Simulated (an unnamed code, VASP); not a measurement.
# AlCl3 in two plane-wave programs, part 2 of 2

One calculation is typed for both programs; each brings its own data sets. How far apart do they land? The two relaxations start from unlike cells of this crystal (the structure described is the unnamed code's start), so only their ends are compared.

VASP 6.6.1 and the unnamed code.

So far: The starting structure; VASP: relaxation of cell and atoms, PBEsol.

## Step 3: unnamed code: relaxation of cell and atoms, PBEsol

Level of this step: the unnamed code beside VASP: Kohn-Sham DFT, plane waves, PBEsol (unnamed code).

The unnamed code runs on its default PAW (the set named soft_2) files.

Its own start cell and the same functional and mesh now go to the unnamed code, which takes its cutoff from its data sets.

Contents of input.yaml:

```yaml
crystal:
  lattice:
    - [2.957, -5.117, 0.0]
    - [2.957, 5.117, 0.0]
    - [-1.9253310823, 0.0, 5.8387502279]
  atoms:
    - { symbol: Cl, position: [0.7853, 0.7853, 0.7737] }
    - { symbol: Cl, position: [0.2147, 0.2147, 0.2263] }
    - { symbol: Cl, position: [0.42689, 0.06951, 0.7752] }
    - { symbol: Cl, position: [0.93049, 0.57311, 0.2248] }
    - { symbol: Cl, position: [0.57311, 0.93049, 0.2248] }
    - { symbol: Cl, position: [0.06951, 0.42689, 0.7752] }
    - { symbol: Al, position: [0.1662, 0.8338, 0.0] }
    - { symbol: Al, position: [0.8338, 0.1662, 0.0] }
kpoints:
  mp_grid: { grid: [4, 4, 3] }
scf:
  occupations: { method: fixed }
hamiltonian:
  xc: pbesol
relax:
  f_tol: 0.01
  max_steps: 90
  cell: {}
output:
  forces: true
  write_density: true
  write_potential: true
  elf: true
  volumetric_format: npy
```

Started as:

```sh
$ dft run input.yaml --threads 4 --pin off --max-ram 8192MiB --backend cpu --events-out ev --progress --plain --runs-dir out
```

Numbers of over 12 decimals in the logs are rounded to 6 here.

What it wrote:

```text
Engine: dft, aarch64-unknown-linux-gnu
Pseudopotentials: kind: paw
Pseudopotential: Cl, paw, valence charge 7, recommended cutoff 420 eV (normal), Cl.paw
Pseudopotential: Al, paw, valence charge 3, recommended cutoff 420 eV (normal), Al.paw
Functional definition: PBEsol
  exchange = pbesol_x
  correlation = pbesol_c
Crystal: 8 atoms, lattice volume = 176.692 Å³
Basis set: ecut = 420 eV, 3431 PW (Γ), exchange–correlation on 80×80×90 points (8 copies of the dense FFT grid, shifted against one another)
Bands: 32, of which v1, the nominal top of the filled ones, is band 24 counted from 1 (23 counted from 0)
Symmetry: 4 space group operations
Space group: C2/m (ITA 12), of the structure as read, at distance tolerance 5.6e-5 Å
k-points: 17 of 48
Non-local potential: Cl, projectors of the file, l = 0: 2, l = 1: 2, l = 2: 2
Non-local potential: Al, projectors of the file, l = 0: 2, l = 1: 2, l = 2: 1
PAW form: soft (Blöchl's): semilocal exchange-correlation on the pseudo side does not see the compensation charge
PAW frozen core: Cl, regenerated for the run's functional, and the local potential with it (the file was generated under x = pbe(κ = 0.804, μ = 0.219515), c = pbe(β = 0.066725))
PAW frozen core: Al, regenerated for the run's functional, and the local potential with it (the file was generated under x = pbe(κ = 0.804, μ = 0.219515), c = pbe(β = 0.066725))
PAW one-centre angular grid: Cl, 110 points (default); XC on 64 Gauss nodes
PAW one-centre angular grid: Al, 110 points (default); XC on 64 Gauss nodes
Initial density: superposition of atomic densities (neutral atoms: chi_scale 0, normalization atom), corrected by the library's trained network
Initial wavefunctions: pseudopotential atomic-orbital guess
Functional: x = pbesol(κ = 0.804, μ = 0.123457), c = pbesol(β = 0.046)
SCF iter   1: F=—  HF=-7426.243656 eV  |F-HF|=—  |Δ(HF+E_count)|=         —  Δρ=4.07e-3  dr2=3.85e-2  ethr=1.77e-3  ⟨swp⟩=6.1  Hψ=2223  notcnv=0  defer=99
preconditioner: auto → Resta (q_TF=auto, 2.196 Å⁻¹)  ε∞=3.4  [insulator: Δε(μ)=5.162 eV  Ē_g=12.580 eV  n_scr=32 (ndim 8)  ℏωp=19.4 eV  f_vac=0.036  ε∞_Penn≈3.4]
SCF iter   2: F=—  HF=-7426.233910 eV  |F-HF|=—  |Δ(HF+E_count)|=   9.75e-3  Δρ=1.69e-3  dr2=5.57e-3  ethr=8.02e-5  ⟨swp⟩=2.9  Hψ=1090  notcnv=0  defer=102
SCF iter   3: F=—  HF=-7426.233154 eV  |F-HF|=—  |Δ(HF+E_count)|=   7.55e-4  Δρ=3.94e-4  dr2=1.84e-4  ethr=1.16e-5  ⟨swp⟩=2.0  Hψ=824  notcnv=0  defer=102
SCF iter   4: F=—  HF=-7426.233235 eV  |F-HF|=—  |Δ(HF+E_count)|=   8.10e-5  Δρ=8.36e-5  dr2=2.32e-5  ethr=3.83e-7  ⟨swp⟩=2.8  Hψ=1037  notcnv=0  defer=102
SCF iter   5: F=—  HF=-7426.233263 eV  |F-HF|=—  |Δ(HF+E_count)|=   2.79e-5  Δρ=2.04e-5  dr2=9.08e-7  ethr=4.83e-8  ⟨swp⟩=2.0  Hψ=822  notcnv=0  defer=100
SCF iter   6: F=-7426.233264 eV  HF=-7426.233264 eV  |F-HF|=8.64e-8  |Δ(HF+E_count)|=   9.24e-7  Δρ=5.47e-6  dr2=7.88e-8  ethr=2.08e-10  ⟨swp⟩=8.8  Hψ=3590  notcnv=0
SCF 1 converged in 6 iterations: F = -7426.233264 eV  dr2 = 7.88e-8
  greatest PAW one-centre occupation: 0.907 electrons in one spin orbital (limit 2), on the Cl atom at site 1 (counted from 0), in its partial waves of l = 0
relax step   1: F+E_penalty+E_count = -7426.23326440 eV  Δ(F+E_penalty+E_count) = +0.000e0 eV  max|allowed force component| = 1.165e-1 eV/Å  Δτ_max = 0.0000 Å  P = +0.980 GPa  Ω = 176.692 Å³  (6 SCF iters, dr2 threshold 1.00e-7 eV, accepted)
[...]
relax step   5: F+E_penalty+E_count = -7426.26078889 eV  Δ(F+E_penalty+E_count) = -3.647e-4 eV  max|allowed force component| = 6.771e-3 eV/Å  Δτ_max = 0.0044 Å  P = -0.013 GPa  Ω = 190.461 Å³  energy of the carried Pulay correction = -8.493e-4 eV  (5 SCF iters, dr2 threshold 3.34e-8 eV, accepted)
[...]
relax step   6: F+E_penalty+E_count = -7426.26080747 eV  Δ(F+E_penalty+E_count) = -1.859e-5 eV  max|allowed force component| = 3.826e-3 eV/Å  Δτ_max = 0.0031 Å  P = +0.001 GPa  Ω = 190.881 Å³  energy of the carried Pulay correction = -8.742e-4 eV  (7 SCF iters, accepted)
[...]
relax step   7: F+E_penalty+E_count = -7426.26307484 eV  Δ(F+E_penalty+E_count) = -2.267e-3 eV  max|allowed force component| = 3.824e-3 eV/Å  Δτ_max = 0.0000 Å  P = +0.020 GPa  Ω = 190.881 Å³  stress off target by 4.17e-2 GPa  SCF on the basis re-selected at this cell (its energy is not comparable with the rows above)  (5 SCF iters)
basis re-selected at this cell: Δ(F+E_penalty+E_count) = -2.267e-3 eV, ΔP = +0.019 GPa vs the last step (what re-selecting the basis moved, of the pressure what is left beyond the Pulay correction that the steps carried, after the strain that the cell walked since its last selection, with what the two solves' SCF thresholds leave and, on support functions, any second-order correction that the steps lacked; it is no m [...]
SCF converged after 5 iterations
Free energy (F): -7426.263075 eV
Harris-Foulkes:  -7426.263075 eV  (|F-HF|=1.00e-11)
Internal energy: -7426.263075 eV  (E = F + TS)
E sigma→0 (E₀):  -7426.263075 eV
Fermi energy:    1.306055 eV
--- Per-component energies (eV) ---
  E_band       = -169.186543
  E_kinetic    = 1017.377604
  E_local      = -1774.410956  (includes V_loc(G=0)·N_el)
  E_nonlocal   = 191.668434
  E_hartree    = 587.298817
  E_xc         = -715.887717
  E_vxc        = -788.393242  (∫ρ·V_xc dr)
  E_paw        = -4759.324467  (= ΣΔE_a)
  E_vpaw       = 9.973430  (= ΣTr[D̂ρ^β])
  E_aug_tail   = 0.000560  (compensation charges beyond the density's cutoff)
  E_ewald      = -1973.494222
  E_core_change = 0.508871  (= ΣΔE_core)
  E_smearing   = -0.000000  (= −TS)
  E_closure    = 0.000000  (closes the sum)
  Σ components = -7426.263075   (vs F -7426.263075, Δ=0.00e0)
--- Forces (eV/Å), atoms counted from 1 ---
  atom   1  Cl     0.00133098    -0.00000000     0.00097780
  atom   2  Cl    -0.00133098     0.00000000    -0.00097780
  atom   3  Cl     0.00012630     0.00071194     0.00015780
  atom   4  Cl    -0.00012630     0.00071194    -0.00015780
  atom   5  Cl    -0.00012630    -0.00071194    -0.00015780
  atom   6  Cl     0.00012630    -0.00071194     0.00015780
  atom   7  Al    -0.00000000     0.00382380     0.00000000
  atom   8  Al     0.00000000    -0.00382380    -0.00000000
  max |Σ_I F_I| component: 2.17e-19 eV/Å
--- Stress (GPa, compression-positive) ---
        0.009520      -0.000000      -0.000300
       -0.000000       0.008806      -0.000000
       -0.000299      -0.000000       0.041661
  P = ⅓ Tr σ = 0.0200 GPa (0.200 kbar)
--- Band table (eV; the first three rows and the last of 17) ---
  k-point 0: bands = [... 20 lower, 1.0366, 1.0677, 1.1753, 1.1793, 6.6790, 6.7941, 8.4284, 9.3924, ... 4 higher]
  k-point 1: bands = [... 20 lower, 1.0575, 1.0729, 1.1608, 1.1610, 6.8015, 7.2058, 8.4206, 9.4390, ... 4 higher]
  k-point 2: bands = [... 20 lower, 0.7400, 0.9926, 1.0979, 1.1118, 6.9688, 7.1833, 8.9741, 9.0154, ... 4 higher]
  k-point 16: bands = [... 20 lower, 0.7082, 0.7419, 0.9496, 1.1909, 6.8115, 7.3929, 9.0174, 9.1445, ... 4 higher]
--- Relaxed structure (6 steps of the walk, 6 accepted, 1 SCFs on fresh bases) ---
  F+E_penalty+E_count = -7426.26307484 eV   max|allowed force component| = 3.824e-3 eV/Å   (the final SCF, on the basis selected at the relaxed cell)
  cell:  # Å, volume = 190.8806 Å³
    - [2.966918, -5.137627, 0.00425334]
    - [2.966918, 5.137627, 0.00425334]
    - [-1.923391, 0.0, 6.258530]
  atoms:
    - { symbol: Cl, position: [0.790987, 0.790987, 0.787654] }
    - { symbol: Cl, position: [0.209013, 0.209013, 0.212346] }
    - { symbol: Cl, position: [0.431581, 0.072321, 0.787922] }
    - { symbol: Cl, position: [0.927679, 0.568419, 0.212078] }
    - { symbol: Cl, position: [0.568419, 0.927679, 0.212078] }
    - { symbol: Cl, position: [0.072321, 0.431581, 0.787922] }
    - { symbol: Al, position: [0.166662, 0.833338, -2.168404344971009e-19] }
    - { symbol: Al, position: [0.833338, 0.166662, -2.168404344971009e-19] }
```

Wall time 10 s (4 threads of Arm Neoverse V1, shared host); peak memory 0.52 GiB.

## Step 4: Side by side

Known differences besides the potentials themselves: fixed occupations in the unnamed code, narrow Gaussian smearing in VASP; the cutoff is 420 eV in the unnamed code and 500 eV in VASP; the unnamed code makes its cores anew for this functional, VASP keeps those of its PBE data sets; the unnamed code adds a Pulay correction to the stress that steers its cell, VASP none. Total energies have different zeros and are not compared.

The two programs side by side:

```
                                         quantity  unnamed   VASP  difference
                                      volume (Å³)  190.88  188.51     +1.26 %
edge a after relaxation, in the typed setting (Å)   5.933   5.928     +0.09 %
edge c after relaxation, in the typed setting (Å)   6.547   6.484     +0.98 %
```

## Step 5: Outcome

```yaml
difference_in_volume_relaxation_of_cell_and_atoms_pbesol: 1.3 %
```

In words: The difference in volume is 1.3 % (relaxation of cell and atoms, PBEsol), at about the 1.2 % picked in this series as the mark of a large difference, as far as the stopping tolerances let one tell. What causes the difference of the relaxation of cell and atoms, PBEsol pair stays open here. Such differences can come from data sets, numerical settings and the points named under the comparisons, not from the functional's error against experiment.

[Lines on the potential files, build, host, timing and source positions are cut from VASP's logs without a mark.]

[Logs are printed without paths, hosts, clocks, repeated set-up lines and the standing remarks that a program may print on its own settings, such as how far it seeks lower states.]

[Hosts, paths, dates, database ids (printed as entryN), source tags and the programs' standing remarks are cut or masked in the printed files.]

[VASP runs that did not converge can be left out without a line of their own.]
